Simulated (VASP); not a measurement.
# Al2Pd (Fm-3m) in VASP: single point with PBEsol+D4

Aim: the single point of Al2Pd with PBEsol+D4.

Everything below comes from runs of VASP 6.6.1. Logs are shortened: lines on timing, memory, paths and dates and some standing lists are left out, and cuts for length are marked.

## 1. The structure

Symmetry: Fm-3m, No. 225, cubic system. The conventional cell has a = 5.899 Å, b = 5.899 Å, c = 5.899 Å, α = 90.00°, β = 90.00°, γ = 90.00°. Al (site symmetry -43m) is surrounded by 4 Pd at 2.55 Å. Pd (site symmetry m-3m) has 8 Al at 2.55 Å as nearest neighbours.

The cell comes from a database or a generator and needn't be the stable form of this composition.

## 2. Single point, PBEsol+D4

The input, INCAR:

```
SYSTEM = Al2Pd
PREC = Accurate
ENCUT = 520
EDIFF = 1E-6
ISMEAR = -1
SIGMA = 0.1
LREAL = .False.
LASPH = .True.
NELM = 60
ALGO = Normal
ISIF = 2
LWAVE = .False.
LCHARG = .False.
GGA = PS
IVDW = 13
NBANDS = 15
```

The input, KPOINTS:

```
regular mesh
0
Gamma
  10 10 10
  0 0 0
```

The input, POSCAR:

```
Al2Pd
1.0
    0.0000000000      2.9495360000      2.9495360000
    2.9495360000      0.0000000000      2.9495360000
    2.9495360000      2.9495360000      0.0000000000
Al Pd
2 1
Direct
    0.2500000000      0.2500000000      0.2500000000
    0.7500000000      0.7500000000      0.7500000000
    0.0000000000      0.0000000000      0.0000000000
```

Potentials or basis: VASP PAW PBE potentials, release 64 (Al, Pd).

On the command line:

```console
> cat potpaw_PBE.64/Al/POTCAR potpaw_PBE.64/Pd/POTCAR > POTCAR
> mpirun -np 1 vasp_std > vasp.out
```

OUTCAR:

```text
SYSTEM = Al2Pd
   PREC = Accurate
   ENCUT = 520
   EDIFF = 1E-6
   ISMEAR = -1
   LREAL = .False.
   LASPH = .True.
   NELM = 60
   ISIF = 2
   GGA = PS
   IVDW = 13

 ion  position               nearest neighbor table
   1  0.250  0.250  0.250-   3 2.55   3 2.55   3 2.55   3 2.55   2 2.95   2 2.95   2 2.95   2 2.95
                             2 2.95   2 2.95
   2  0.750  0.750  0.750-   3 2.55   3 2.55   3 2.55   3 2.55   1 2.95   1 2.95   1 2.95   1 2.95
                             1 2.95   1 2.95
   3  0.000  0.000  0.000-   2 2.55   2 2.55   2 2.55   1 2.55   2 2.55   1 2.55   1 2.55   1 2.55

  LATTYP: Found a face centered cubic cell.
 ALAT       =     5.8990720000

  Lattice vectors:

 A1 = (   0.0000000000,   2.9495360000,   2.9495360000)
 A2 = (   2.9495360000,   0.0000000000,   2.9495360000)
 A3 = (   2.9495360000,   2.9495360000,   0.0000000000)

Analysis of symmetry for initial positions (statically):
=====================================================================
 Subroutine PRICEL returns:
 Original cell was already a primitive cell.

 Routine SETGRP: Setting up the symmetry group for a
 face centered cubic supercell.

 Subroutine GETGRP returns: Found 48 space group operations
 (whereof 48 operations were pure point group operations)
 out of a pool of 48 trial point group operations.

The static configuration has the point symmetry O_h .

Analysis of symmetry for dynamics (positions and initial velocities):
=====================================================================
 Subroutine PRICEL returns:
 Original cell was already a primitive cell.

 Routine SETGRP: Setting up the symmetry group for a
 face centered cubic supercell.

 Subroutine GETGRP returns: Found 48 space group operations
 (whereof 48 operations were pure point group operations)
 out of a pool of 48 trial point group operations.

The dynamic configuration has the point symmetry O_h .

 Subroutine INISYM returns: Found 48 space group operations
 (whereof 48 operations are pure point group operations),
 and found     1 'primitive' translations

----------------------------------------------------------------------------------------

                                     Primitive cell

  volume of cell :      51.3205

  direct lattice vectors                    reciprocal lattice vectors
     0.000000000  2.949536000  2.949536000    -0.169518189  0.169518189  0.169518189
     2.949536000  0.000000000  2.949536000     0.169518189 -0.169518189  0.169518189
     2.949536000  2.949536000  0.000000000     0.169518189  0.169518189 -0.169518189

  length of vectors
     4.171273814  4.171273814  4.171273814     0.293614116  0.293614116  0.293614116

  position of ions in fractional coordinates (direct lattice)
     0.250000000  0.250000000  0.250000000
     0.750000000  0.750000000  0.750000000
     0.000000000  0.000000000  0.000000000

  ion indices of the primitive-cell ions
   primitive index   ion index
                 1           1
                 2           2
                 3           3

----------------------------------------------------------------------------------------

 KPOINTS: regular mesh

Automatic generation of k-mesh.
 Grid dimensions read from file:
 generate k-points for:   10   10   10

 Generating k-lattice:

  Cartesian coordinates                     Fractional coordinates (reciprocal lattice)
    -0.016951819  0.016951819  0.016951819     0.100000000  0.000000000  0.000000000
     0.016951819 -0.016951819  0.016951819     0.000000000  0.100000000  0.000000000
     0.016951819  0.016951819 -0.016951819     0.000000000  0.000000000  0.100000000

  Length of vectors
     0.029361412  0.029361412  0.029361412

  Shift w.r.t. Gamma in fractional coordinates (k-lattice)
     0.000000000  0.000000000  0.000000000

 Subroutine IBZKPT returns following result:
 ===========================================

 Found     47 irreducible k-points:

 Following reciprocal coordinates:
            Coordinates               Weight
  0.000000  0.000000  0.000000      1.000000
  0.100000  0.000000  0.000000      8.000000
  0.200000  0.000000  0.000000      8.000000
  0.300000  0.000000  0.000000      8.000000
  0.400000  0.000000  0.000000      8.000000
  0.500000  0.000000  0.000000      4.000000
[... 16 lines left out ...]
  0.300000  0.300000  0.000000      6.000000
  0.400000  0.300000  0.000000     24.000000
 [... further k-points ...]
   k-points           NKPTS =     47   k-points in BZ     NKDIM =     47   number of bands    NBANDS=     15
   number of dos      NEDOS =    301   number of ions     NIONS =      3
   total plane-waves  NPLWV =  32768
   dimension x,y,z NGX =    32 NGY =   32 NGZ =   32
   dimension x,y,z NGXF=    64 NGYF=   64 NGZF=   64
   ions per type =               2   1
   NGX,Y,Z   is equivalent  to a cutoff of  12.75, 12.75, 12.75 a.u.
   NGXF,Y,Z  is equivalent  to a cutoff of  25.51, 25.51, 25.51 a.u.
 SYSTEM =  Al2Pd
   PREC   = accura    normal or accurate (medium, high low for compatibility)
   ISTART =      0    job   : 0-new  1-cont  2-samecut
   ICHARG =      2    charge: 1-file 2-atom 10-const
   ISPIN  =      1    spin polarized calculation?
   LNONCOLLINEAR =      F non collinear calculations
   LSORBIT =      F    spin-orbit coupling
   LASPH  =      T    aspherical Exc in radial PAW
   ENCUT  =  520.0 eV  38.22 Ry    6.18 a.u.   7.76  7.76  7.76*2*pi/ulx,y,z
   NELM   =     60;   NELMIN=  2; NELMDL= -5     # of ELM steps
   EDIFF  = 0.1E-05   stopping-criterion for ELM
   LREAL  =      F    real-space projection
   EDIFFG = 0.1E-04   stopping-criterion for IOM
   NSW    =      0    number of steps for IOM
   IBRION =     -1    ionic relax: 0-MD 1-quasi-New 2-CG
   NFREE  =      0    steps in history (QN), initial steepest desc. (CG)
   ISIF   =      2    stress and relaxation
   ISYM   =      2    0-nonsym 1-usesym 2-fastsym
   POTIM  = 0.5000    time-step for ionic-motion
   TEBEG  =    0.0;   TEEND  =   0.0 temperature during run
   PSTRESS=    0.0 pullay stress
   NELECT =      16.0000    total number of electrons
   NUPDOWN=      -1.0000    fix difference up-down
   EMIN   =  10.00;   EMAX   =-10.00  energy-range for DOS
   EFERMI =   0.00;   METHOD = LEGACY
   ISMEAR =    -1;   SIGMA  =   0.10  broadening in eV -4-tet -1-fermi 0-gaus
   EFERMI_NEDOS =   21; number of points for ismear=-14 and -15
   IALGO  =     38    algorithm
   IMIX   =      4    mixing-type and parameters
     AMIX     =   0.40;   BMIX     =  1.00
     AMIX_MAG =   1.60;   BMIX_MAG =  1.00
  volume/ion in A,a.u.               =      17.11       115.44
  Fermi-wavevector in a.u.,A,eV,Ry     =   1.110072  2.097732 16.765911  1.232260
  Thomas-Fermi vector in A             =   2.246619
   LORBIT       =      0    0 simple, 1 ext, 2 COOP (PROOUT), +10 PAW based schemes
   GGA     = PS    functional components
   LHFCALC =     F    Hartree Fock is set to
   AEXX    =    0.0000 exact exchange contribution
   IVDW    =    13    specifies the selected vdW correction
   LEPSILON=     F    determine dielectric tensor
   LRPA    =     F    only Hartree local field effects (RPA)
 non-spin polarized calculation
  energy-cutoff  :      520.00
  volume of cell :       51.32
 maximum number of plane-waves:      1411
   NGX = 15   NGY = 15   NGZ = 15

 number of electron      16.0000003 magnetization

 Free energy of the ion-electron system (eV)
  ---------------------------------------------------
  ext. energy  EPLUGINS =         0.00000000
  ---------------------------------------------------
  free energy    TOTEN  =       -16.00273440 eV

  energy without entropy =      -15.96731780  energy(sigma->0) =      -15.98502610

 E-fermi :   7.5429     XC(G=0): -10.7365

 val. band max:        7.4266207468   @ k =   0.3000   0.3000   0.0000
 cond. band min:       7.6042486866   @ k =  -0.3000   0.3000   0.1000
 fundamental gap:      0.1776279399
 Fermi energy:         7.5428949837

 k-point     1 :       0.0000    0.0000    0.0000
  band No.  band energies     occupation
      1      -2.0082      2.00000
      2       2.7411      2.00000
      3       2.7411      2.00000
      4       2.7411      2.00000
      5       3.8586      2.00000
      6       3.8586      2.00000
      7      10.7717      0.00000
      8      11.5790      0.00000
      9      11.5790      0.00000
     10      11.5790      0.00000
     11      12.1225      0.00000
     12      12.1225      0.00000
     13      12.1225      0.00000
     14      14.0941      0.00000
     15      14.0941      0.00000

 k-point     2 :       0.1000    0.0000    0.0000
  band No.  band energies     occupation
      1      -1.8751      2.00000
      2       2.6701      2.00000
      3       2.7799      2.00000
      4       2.7799      2.00000
      5       3.8465      2.00000
      6       3.8465      2.00000
      7       9.6670      0.00000
      8      10.9688      0.00000
      9      10.9688      0.00000
     10      11.0490      0.00000
     11      12.8203      0.00000
     12      12.8203      0.00000
     13      13.5528      0.00000
     14      13.6368      0.00000
     15      13.6368      0.00000

 k-point     3 :       0.2000    0.0000    0.0000
  band No.  band energies     occupation
      1      -1.4837      2.00000
      2       2.4820      2.00000
      3       2.8740      2.00000
      4       2.8740      2.00000
      5       3.8339      2.00000
      6       3.8339      2.00000
      7       7.7083      0.32111
      8      10.2100      0.00000
      9      10.2100      0.00000
     10      11.3173      0.00000
     11      12.8162      0.00000
     12      12.8162      0.00000
     13      13.3301      0.00000
     14      14.0306      0.00000
     15      14.0306      0.00000

 k-point     4 :       0.3000    0.0000    0.0000
  band No.  band energies     occupation
      1      -0.8645      2.00000
      2       2.2180      2.00000
      3       2.9640      2.00000
      4       2.9640      2.00000
      5       3.8721      2.00000
      6       3.8721      2.00000
      7       5.9717      2.00000
      8       9.5100      0.00000
      9       9.5100      0.00000
     10      11.5104      0.00000
     11      12.3241      0.00000
     12      12.3241      0.00000
     13      13.0319      0.00000
     14      15.2912      0.00000
     15      15.2912      0.00000
[... 307 lines left out ...]
 k-point    22 :      -0.2000    0.2000    0.0000
  band No.  band energies     occupation
      1      -0.6476      2.00000
      2       2.2023      2.00000
      3       2.9258      2.00000
      4       3.1075      2.00000
      5       3.6699      2.00000
      6       4.0160      2.00000
      7       6.5080      1.99994
      8       6.9358      1.99539
      9       9.7500      0.00000
     10      11.4669      0.00000
     11      12.5569      0.00000
     12      12.8408      0.00000
     13      14.0373      0.00000
     14      14.6657      0.00000
     15      15.7318      0.00000

 k-point    23 :       0.3000    0.3000    0.0000
  band No.  band energies     occupation
      1      -0.4480      2.00000
      2       2.1155      2.00000
      3       3.2504      2.00000
      4       3.2504      2.00000
      5       3.2824      2.00000
      6       4.0975      2.00000
      7       7.1572      1.95862
      8       7.4266      1.52366
      9       7.4266      1.52366
     10       9.8929      0.00000
     11      10.9711      0.00000
     12      15.8251      0.00000
     13      15.8251      0.00000
     14      15.9718      0.00000
     15      16.0577      0.00000

 k-point    24 :       0.4000    0.3000    0.0000
  band No.  band energies     occupation
      1       0.1553      2.00000
      2       1.9853      2.00000
      3       3.0147      2.00000
      4       3.3906      2.00000
      5       3.5432      2.00000
      6       4.1355      2.00000
      7       5.8244      2.00000
      8       6.8928      1.99700
      9       7.0171      1.98965
     10      10.0778      0.00000
     11      11.2190      0.00000
     12      15.0634      0.00000
     13      15.9739      0.00000
     14      16.6965      0.00000
     15      17.4323      0.00000

 [... further k-points ...]

------------------------ aborting loop because EDIFF is reached ----------------------------------------

  DFT-D4 for vdW energy calculation

  Edisp (eV):   -0.64024

  FORCE on cell =-STRESS in cart. coord.  units (eV):
  Direction    XX          YY          ZZ          XY          YZ          ZX
  --------------------------------------------------------------------------------------
  -------------------------------------------------------------------------------------
  Total      -0.79912    -0.79912    -0.79912     0.00000     0.00000    -0.00000
  in kB     -24.94763   -24.94763   -24.94763     0.00000     0.00000    -0.00000
  external pressure =      -24.95 kB  Pullay stress =        0.00 kB

 VOLUME and BASIS-vectors are now :
 -----------------------------------------------------------------------------
  energy-cutoff  :      520.00
  volume of cell :       51.32
      direct lattice vectors                 reciprocal lattice vectors
     0.000000000  2.949536000  2.949536000    -0.169518189  0.169518189  0.169518189
     2.949536000  0.000000000  2.949536000     0.169518189 -0.169518189  0.169518189
     2.949536000  2.949536000  0.000000000     0.169518189  0.169518189 -0.169518189

 POSITION                                       TOTAL-FORCE (eV/Angst)
 -----------------------------------------------------------------------------------
      1.47477      1.47477      1.47477        -0.000000      0.000000     -0.000000
      4.42430      4.42430      4.42430         0.000000     -0.000000      0.000000
      0.00000      0.00000      0.00000         0.000000      0.000000      0.000000
 -----------------------------------------------------------------------------------
    total drift:                                0.000000     -0.000000      0.000000

  FREE ENERGIE OF THE ION-ELECTRON SYSTEM (eV)
  ---------------------------------------------------
  free  energy   TOTEN  =       -16.6429777373 eV

  energy  without entropy=      -16.6075611380  energy(sigma->0) =      -16.62526944
```

Wall time 15 s (1 thread of Intel Xeon Platinum 8488C (Sapphire Rapids), shared host); peak memory 0.19 GiB.

What came out:

* Free energy: -16.6430 eV
* Pressure: -2.5 GPa
* Band gap on the k mesh: none (metal or under the smearing width)
* Dispersion energy per atom: -0.213 eV

Levels at points of the mesh, in eV from the Fermi level:
| k point | band 6 | band 7 | band 8 | band 9 | band 10 | band 11 |
| --- | --- | --- | --- | --- | --- | --- |
| (0.00, 0.00, 0.00) | -3.68 | 3.23 | 4.04 | 4.04 | 4.04 | 4.58 |
| (0.50, 0.00, 0.00) | -3.53 | -3.34 | 1.24 | 1.24 | 3.91 | 4.42 |
| (0.50, 0.50, 0.00) | -3.31 | -2.77 | -1.42 | -1.42 | 2.22 | 3.13 |

Caveat: the PAW data sets were made with another functional, which shifts forces and pressure a little; pairwise dispersion overbinds metals, which lowers pressure and volume.
